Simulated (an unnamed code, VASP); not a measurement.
# Cross-check of SrO between VASP and the unnamed code

Wanted: the spread between two codes on one cell, functional and k mesh. The structure shown is the end of the unnamed-code relaxation below.

Calculated with the unnamed code; plane waves, with VASP 6.6.1 beside it; HSE06.

**1. Set-up**

The structure is cubic, space group Fm-3m (No. 225). Conventional cell: a = 5.154 Å, b = 5.154 Å, c = 5.154 Å, α = 90.00°, β = 90.00°, γ = 90.00°. Nearest to Sr lie 6 O at 2.58 Å. O has 6 Sr at 2.58 Å nearest. Farther neighbours and most contacts between anions are not listed.

**2. The unnamed code: relaxation, HSE06**

The unnamed code runs on its default PAW (the set named soft_2) files.

This run makes the geometry at which the two programs are then compared.

The input, input.yaml:

```yaml
crystal:
  lattice:
    - [0.0, 2.58066, 2.58066]
    - [2.58066, 0.0, 2.58066]
    - [2.58066, 2.58066, 0.0]
  atoms:
    - { symbol: Sr, position: [0.0, 0.0, 0.0] }
    - { symbol: O, position: [0.5, 0.5, 0.5] }
kpoints:
  mp_grid: { grid: [6, 6, 6] }
hamiltonian:
  xc: hse06
scf:
  occupations: { method: gaussian, width: 0.02 }
output:
  forces: true
  stress: true
  eigenvalues: true
relax:
  adjacent_minimum: "off"
  f_tol: 0.005
  max_steps: 15
  cell: { stress_tol: 0.03 }
```

Launch:

```
dft run input.yaml --threads 4 --pin off --max-ram 8192MiB --backend cpu --events-out ev --progress --plain --runs-dir out
```

Numbers of over 12 decimals in the logs are rounded to 6 here.

The log of the run:

```text
Engine: dft, aarch64-unknown-linux-gnu
Pseudopotentials: kind: paw
Pseudopotential: Sr, paw, valence charge 10, recommended cutoff 420 eV (normal), Sr.paw
Pseudopotential: O, paw, valence charge 6, recommended cutoff 420 eV (normal), O.paw
Functional definition: HSE06
  parameter a = 0.25
  parameter omega = 0.11/bohr
  exchange = pbe_x - a*pbe_x_sr(omega) + a*exact_x_sr(omega)
  correlation = pbe_c
Crystal: 2 atoms, lattice volume = 34.373 Å³
Basis set: ecut = 420 eV, 645 PW (Γ), exchange–correlation on 50×50×50 points (8 copies of the dense FFT grid, shifted against one another)
Bands: 12, of which v1, the nominal top of the filled ones, is band 8 counted from 1 (7 counted from 0)
Symmetry: 48 space group operations
Space group: Fm-3m (ITA 225), of the structure as read, at distance tolerance 3.3e-5 Å
k-points: 16 of 216
Non-local potential: Sr, projectors of the file, l = 0: 3, l = 1: 2, l = 2: 2
Non-local potential: O, projectors of the file, l = 0: 2, l = 1: 2, l = 2: 1
PAW form: soft (Blöchl's): semilocal exchange-correlation on the pseudo side does not see the compensation charge
PAW frozen core: Sr, regenerated for the run's functional, and the local potential with it (the file was generated under x = pbe(κ = 0.804, μ = 0.219515), c = pbe(β = 0.066725))
PAW frozen core: O, regenerated for the run's functional, and the local potential with it (the file was generated under x = pbe(κ = 0.804, μ = 0.219515), c = pbe(β = 0.066725))
PAW one-centre angular grid: Sr, 110 points (default); XC on 64 Gauss nodes
PAW one-centre angular grid: O, 110 points (default); XC on 96 Gauss nodes
Initial density: superposition of atomic densities (neutral atoms: chi_scale 0, normalization atom), corrected by the library's trained network
Initial wavefunctions: pseudopotential atomic-orbital guess
Functional: x = pbe(κ = 0.804, μ = 0.219515), c = pbe(β = 0.066725), warm-up for x = pbe(κ = 0.804, μ = 0.219515) + 0.25 (exact − pbe) at short range (hse, ω = 0.207870 Å⁻¹), c = pbe(β = 0.066725); HSE06 as pw.x's `hse` composes it (authors' and Libxc's form: `xc: wpbeh`)
SCF iter   1: F=—  HF=-4114.624939 eV  |F-HF|=—  |Δ(HF+E_count)|=         —  Δρ=1.19e-3  dr2=3.09e-4  ethr=1.77e-3  ⟨swp⟩=2.0  Hψ=1418  notcnv=0
preconditioner: auto → none  [insulator: Δε(μ)=3.310 eV  Ē_g=16.164 eV  σ=0.020 eV  W_gap=1.00  n_scr=8 (ndim 8)  ℏωp=23.7 eV  f_vac=0.000  D(μ)=0.00/eV (n_scr^D=0)]
SCF iter   2: F=-4114.625075 eV  HF=-4114.625031 eV  |F-HF|=4.45e-5  |Δ(HF+E_count)|=   9.16e-5  Δρ=4.28e-4  dr2=3.14e-5  ethr=1.93e-6  ⟨swp⟩=4.6  Hψ=527  notcnv=1  defer=5
SCF 1 stopped early in 2 iterations: F = -4114.625075 eV  dr2 = 3.14e-5
  greatest PAW one-centre occupation: 0.987 electrons in one spin orbital (limit 2), on the Sr atom at site 0 (counted from 0), in its partial waves of l = 0
Initial density: handed on by an earlier stage of this run
Initial wavefunctions: those handed on with the density
Functional: x = pbe(κ = 0.804, μ = 0.219515) + 0.25 (exact − pbe) at short range (hse, ω = 0.207870 Å⁻¹), c = pbe(β = 0.066725); HSE06 as pw.x's `hse` composes it (authors' and Libxc's form: `xc: wpbeh`)
Exchange kernel: α = 0.2500, screened, ω = 0.2079 Å⁻¹, Wigner–Seitz truncation, v(0) = 1045.9060 eV·Å³, q-mesh 6×6×6, nearest image of the exchange supercell L = 21.90 Å, pair-density grid 15×15×15, without the augmentation charges, whose exchange is taken in its separable form by FFT convolution over the k-point mesh (sized by the pseudopotential files, 20×20×20 at the most), smooth part of the exact exchange by density-matrix convolution
Frozen-core exchange: fock
SCF iter   1: F=—  HF=-4116.980475 eV  |F-HF|=—  |Δ(HF+E_count)|=         —  Δρ=7.67e-3  dr2=3.42e-2  ethr=1.96e-6  ⟨swp⟩=6.7  Hψ=931  notcnv=0
preconditioner: auto → none  [insulator: Δε(μ)=4.952 eV  Ē_g=18.413 eV  σ=0.020 eV  W_gap=1.00  n_scr=8 (ndim 8)  ℏωp=23.7 eV  f_vac=0.000  D(μ)=0.00/eV (n_scr^D=0)]
SCF iter   2: F=—  HF=-4116.973952 eV  |F-HF|=—  |Δ(HF+E_count)|=   6.52e-3  Δρ=8.06e-3  dr2=1.53e-2  ethr=1.96e-6  ⟨swp⟩=5.4  Hψ=777  notcnv=0
SCF iter   3: F=—  HF=-4116.970717 eV  |F-HF|=—  |Δ(HF+E_count)|=   3.23e-3  Δρ=2.01e-3  dr2=1.65e-3  ethr=1.96e-6  ⟨swp⟩=4.8  Hψ=583  notcnv=0
SCF iter   4: F=—  HF=-4116.975373 eV  |F-HF|=—  |Δ(HF+E_count)|=   4.66e-3  Δρ=9.63e-4  dr2=5.09e-4  ethr=1.96e-6  ⟨swp⟩=4.2  Hψ=524  notcnv=0
iter 5 solved again at ethr=4.41e-8 eV; its pass at ethr=1.96e-6 eV (dr2=7.05e-6 eV) is discarded
SCF iter   5: F=—  HF=-4116.975240 eV  |F-HF|=—  |Δ(HF+E_count)|=   1.33e-4  Δρ=1.31e-4  dr2=1.01e-5  ethr=4.41e-8  ⟨swp⟩=2.8  Hψ=712  notcnv=0
SCF iter   6: F=-4116.975280 eV  HF=-4116.975280 eV  |F-HF|=4.46e-8  |Δ(HF+E_count)|=   4.00e-5  Δρ=7.55e-5  dr2=1.09e-6  ethr=4.35e-8  ⟨swp⟩=4.1  Hψ=471  notcnv=0
[...]
SCF iter   1: F=—  HF=-4116.975729 eV  |F-HF|=—  |Δ(HF+E_count)|=         —  Δρ=1.79e-5  dr2=6.10e-8  ethr=3.49e-8  ⟨swp⟩=4.4  Hψ=540  notcnv=0
preconditioner: auto → none  [insulator: Δε(μ)=4.794 eV  Ē_g=18.389 eV  σ=0.020 eV  W_gap=1.00  n_scr=8 (ndim 8)  ℏωp=23.7 eV  f_vac=0.001  D(μ)=0.00/eV (n_scr^D=0)]
[...]
SCF 9 converged in 4 iterations: F = -4116.975729 eV  dr2 = 4.91e-12
[...]
Frozen-core exchange: fock
[...]
SCF iter   1: F=—  HF=-4116.975508 eV  |F-HF|=—  |Δ(HF+E_count)|=         —  Δρ=2.89e-5  dr2=9.28e-8  ethr=7.07e-10  ⟨swp⟩=14.3  Hψ=1487  notcnv=1
preconditioner: auto → none  [insulator: Δε(μ)=5.522 eV  Ē_g=19.074 eV  σ=0.020 eV  W_gap=1.00  n_scr=8 (ndim 8)  ℏωp=23.7 eV  f_vac=0.001  D(μ)=0.00/eV (n_scr^D=0)]
SCF iter   2: F=—  HF=-4116.975508 eV  |F-HF|=—  |Δ(HF+E_count)|=   2.63e-8  Δρ=1.46e-5  dr2=5.49e-8  ethr=5.27e-10  ⟨swp⟩=3.9  Hψ=418  notcnv=0
iter 3 solved again at ethr=1.59e-11 eV; its pass at ethr=2.91e-10 eV (dr2=2.54e-9 eV) is discarded
SCF iter   3: F=—  HF=-4116.975508 eV  |F-HF|=—  |Δ(HF+E_count)|=   3.46e-9  Δρ=7.98e-6  dr2=9.33e-9  ethr=1.59e-11  ⟨swp⟩=2.9  Hψ=708  notcnv=0
SCF iter   4: F=—  HF=-4116.975508 eV  |F-HF|=—  |Δ(HF+E_count)|=   8.79e-8  Δρ=9.06e-6  dr2=2.31e-8  ethr=1.59e-11  ⟨swp⟩=5.7  Hψ=711  notcnv=0  defer=52
SCF iter   5: F=—  HF=-4116.975508 eV  |F-HF|=—  |Δ(HF+E_count)|=   5.97e-9  Δρ=9.19e-7  dr2=2.52e-10  ethr=1.59e-11  ⟨swp⟩=5.2  Hψ=619  notcnv=0  defer=7
SCF iter   6: F=—  HF=-4116.975508 eV  |F-HF|=—  |Δ(HF+E_count)|=  6.50e-10  Δρ=1.26e-6  dr2=4.57e-10  ethr=1.10e-12  ⟨swp⟩=5.1  Hψ=591  notcnv=0  defer=40
SCF iter   7: F=-4116.975508 eV  HF=-4116.975508 eV  |F-HF|=9.09e-12  |Δ(HF+E_count)|=  1.22e-10  Δρ=7.63e-8  dr2=5.62e-12  ethr=1.10e-12  ⟨swp⟩=4.0  Hψ=493  notcnv=0  defer=3
SCF 11 converged in 7 iterations: F = -4116.975508 eV  dr2 = 5.62e-12
hybrid outer 1: dexx = +8.245e-8 eV, tail = 3.27e-10 eV
Exchange kernel: α = 0.2500, screened, ω = 0.2079 Å⁻¹, Wigner–Seitz truncation, v(0) = 1045.8876 eV·Å³, q-mesh 6×6×6, nearest image of the exchange supercell L = 21.87 Å, pair-density grid 15×15×15, without the augmentation charges, whose exchange is taken in its separable form by FFT convolution over the k-point mesh (sized by the pseudopotential files, 20×20×20 at the most), smooth part of the exact exchange by density-matrix convolution
Frozen-core exchange: fock
SCF iter   1: F=—  HF=-4116.975508 eV  |F-HF|=—  |Δ(HF+E_count)|=         —  Δρ=3.52e-7  dr2=2.08e-11  ethr=1.02e-11  ⟨swp⟩=11.8  Hψ=890  notcnv=0
preconditioner: auto → none  [insulator: Δε(μ)=4.794 eV  Ē_g=18.390 eV  σ=0.020 eV  W_gap=1.00  n_scr=8 (ndim 8)  ℏωp=23.7 eV  f_vac=0.001  D(μ)=0.00/eV (n_scr^D=0)]
SCF iter   2: F=-4116.975508 eV  HF=-4116.975508 eV  |F-HF|=9.09e-13  |Δ(HF+E_count)|=  9.09e-13  Δρ=8.67e-8  dr2=1.37e-12  ethr=1.00e-12  ⟨swp⟩=2.0  Hψ=320  notcnv=0
SCF 12 converged in 2 iterations: F = -4116.975508 eV  dr2 = 1.37e-12
  Residual-converged pass: ⟨swp⟩=5.1  Hψ=603  notcnv=0  max |occ|·‖R‖ = 8.8e-9 eV (tolerance 1.0e-8 eV)  dr2=1.04e-12  dr2_onsite=5.39e-14  max |Δocc| = 0.0e0
hybrid outer 2: dexx = +4.007e-12 eV, tail = 3.06e-12 eV, Δε = 9.96e-6 eV (about 9.78e-7 eV left of the loop's levels)
relax step   4: F+E_penalty+E_count = -4116.97550769 eV  Δ(F+E_penalty+E_count) = +2.211e-4 eV  max|allowed force component| = 5.075e-29 eV/Å  Δτ_max = 0.0000 Å  P = -0.016 GPa  Ω = 34.226 Å³  stress off target by 1.65e-2 GPa  SCF on the basis re-selected at this cell (its energy is not comparable with the rows above)  (9 SCF iters)
basis re-selected at this cell: Δ(F+E_penalty+E_count) = +2.211e-4 eV, ΔP = -0.013 GPa vs the last step (what re-selecting the basis moved, of the pressure what is left beyond the Pulay correction that the steps carried, after the strain that the cell walked since its last selection, with what the two solves' SCF thresholds leave and, on support functions, any second-order correction that the steps lacked; it is no m [...]
hybrid SCF converged: 2 outer / 9 inner (+0 warm-up), last move |dexx| = 4.01e-12 eV, tail = 3.06e-12 eV
Stability not checked: this state was not tested for a lower state beside it, because the functional holds exact exchange (a hybrid, or Hartree-Fock), whose exchange loop this test does not read (fock_operator; see scf.lower_state_search)
Free energy (F): -4116.975508 eV
Frozen-core exchange: fock
Harris-Foulkes:  -4116.975508 eV  (|F-HF|=9.09e-13)
Internal energy: -4116.975508 eV  (E = F + TS)
E sigma→0 (E₀):  -4116.975508 eV
Fermi energy:    9.190578 eV
--- Per-component energies (eV) ---
  E_band       = -87.040864
  E_kinetic    = 423.906420
  E_local      = -866.884400  (includes V_loc(G=0)·N_el)
  E_nonlocal   = 248.539592
  E_hartree    = 235.812686
  E_xc         = -199.391234
  E_vxc        = -206.397704  (∫ρ·V_xc dr)
  E_exx        = -42.942434  (= α·E_x^exact, valence–valence)
  E_paw        = -2861.879228  (= ΣΔE_a)
  E_vpaw       = -71.947645  (= ΣTr[D̂ρ^β])
  E_aug_tail   = 0.002380  (compensation charges beyond the density's cutoff)
  E_ewald      = -1053.740616
  E_core_change = -0.398675  (= ΣΔE_core)
  E_smearing   = -0.000000  (= −TS)
  E_closure    = -0.000000  (closes the sum)
  Σ components = -4116.975508   (vs F -4116.975508, Δ=-9.09e-13)
--- Forces (eV/Å), atoms counted from 1 ---
  atom   1  Sr     0.00000000    -0.00000000     0.00000000
  atom   2  O     -0.00000000     0.00000000     0.00000000
  max |Σ_I F_I| component: 1.00e-28 eV/Å
--- Stress (GPa, compression-positive) ---
       -0.016466      -0.000000      -0.000000
        0.000000      -0.016466      -0.000000
       -0.000000       0.000000      -0.016466
  P = ⅓ Tr σ = -0.0165 GPa (-0.165 kbar)
--- Band table (eV; the first three rows and the last of 16) ---
  k-point 0: bands = [... 4 lower, -7.7978, 6.7937, 6.7937, 6.7937, 12.2333, 14.7029, 14.7029, 14.7029]
  k-point 1: bands = [... 4 lower, -7.4648, 6.0829, 6.4658, 6.4658, 13.4025, 14.4514, 15.2580, 15.2580]
  k-point 2: bands = [... 4 lower, -7.0127, 5.0155, 5.8919, 5.8919, 14.6308, 15.5969, 16.6269, 16.6269]
  k-point 15: bands = [... 4 lower, -7.5544, 5.8771, 6.3178, 6.4642, 13.0005, 16.0708, 17.0475, 19.7682]
--- Relaxed structure (3 steps of the walk, 2 accepted, 1 SCFs on fresh bases) ---
  F+E_penalty+E_count = -4116.97550769 eV   max|allowed force component| = 5.075e-29 eV/Å   (the final SCF, on the basis selected at the relaxed cell)
  cell:  # Å, volume = 34.2257 Å³
    - [0, 2.576959, 2.576959]
    - [2.576959, 0, 2.576959]
    - [2.576959, 2.576959, 0]
  atoms:
    - { symbol: Sr, position: [0, 0, 0] }
    - { symbol: O, position: [0.500000, 0.500000, 0.500000] }
```

It took 17 s on 4 threads of Arm Neoverse V1, shared host; peak memory 0.86 GiB.

In the SCF lines HF is the Harris–Foulkes energy and dr2 the Hartree energy of the density residual, in eV; the loop may stop once dr2 is under the threshold and the program's other checks hold. Hψ counts applications of the Hamiltonian.

[end of part 1 of 2]

[Lines on the potential files, build, host, timing and source positions are cut from VASP's logs without a mark.]

[Logs are printed without paths, hosts, clocks, repeated set-up lines and the standing remarks that a program may print on its own settings, such as how far it seeks lower states.]

[Hosts, paths, dates, database ids (printed as entryN), source tags and the programs' standing remarks are cut or masked in the printed files.]

[VASP runs that did not converge can be left out without a line of their own.]
